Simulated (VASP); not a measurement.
**TaRu in VASP: the effect of functional**

TaRu, a slab with vacuum:

```
Ta Ru
1.0
     3.18700    0.00000    0.00000
     0.00000    3.18700    0.00000
     0.00000    0.00000   26.15450
Ta Ru
4 4
Cartesian
  1.5935 1.5935 7.5000
  1.5935 1.5935 10.6870
  1.5935 1.5935 13.8740
  1.5935 1.5935 17.0610
  0.0000 0.0000 9.0935
  0.0000 0.0000 12.2805
  0.0000 0.0000 15.4675
  0.0000 0.0000 18.6545
```

Alike in all runs:

* Program: VASP 6.6.1
* Task: work function
* Cutoff: 520 eV
* k mesh: 6 × 6 × 1
* Occupations: fermi-dirac, width 0.05 eV
* Spin: no spin polarisation

```tsv
functional	potentials or basis	largest force (eV/Å)	work function (eV)
LDA	VASP PAW LDA potentials, release 64 (Ta_pv, Ru_pv)	3.53	4.46
PBE	VASP PAW PBE potentials, release 64 (Ta_pv, Ru_pv)	2.80	4.07
PBEsol	VASP PAW PBE potentials, release 64 (Ta_pv, Ru_pv)	?	?
RPBE	VASP PAW PBE potentials, release 64 (Ta_pv, Ru_pv)	2.72	3.88
revPBE	VASP PAW PBE potentials, release 64 (Ta_pv, Ru_pv)	2.71	3.90
BLYP	VASP PAW PBE potentials, release 64 (Ta_pv, Ru_pv)	2.88	3.87
PW91	VASP PAW PBE potentials, release 64 (Ta_pv, Ru_pv)	2.78	4.12
```

What does the run with functional PBEsol give?

Largest force 3.25 eV/Å; work function 4.18 eV.

Caveats: the PAW data sets were made with another functional, which shifts forces and pressure a little (some runs).

Timing: 7 timed runs behind this took 4.5 to 11 min of wall time each (median 5.2 min), on one MPI rank of AMD EPYC 9R45 (Zen 5). Launch command: `mpirun -np 1 vasp_std > vasp.out`. The hosts were shared, so the times are rough.
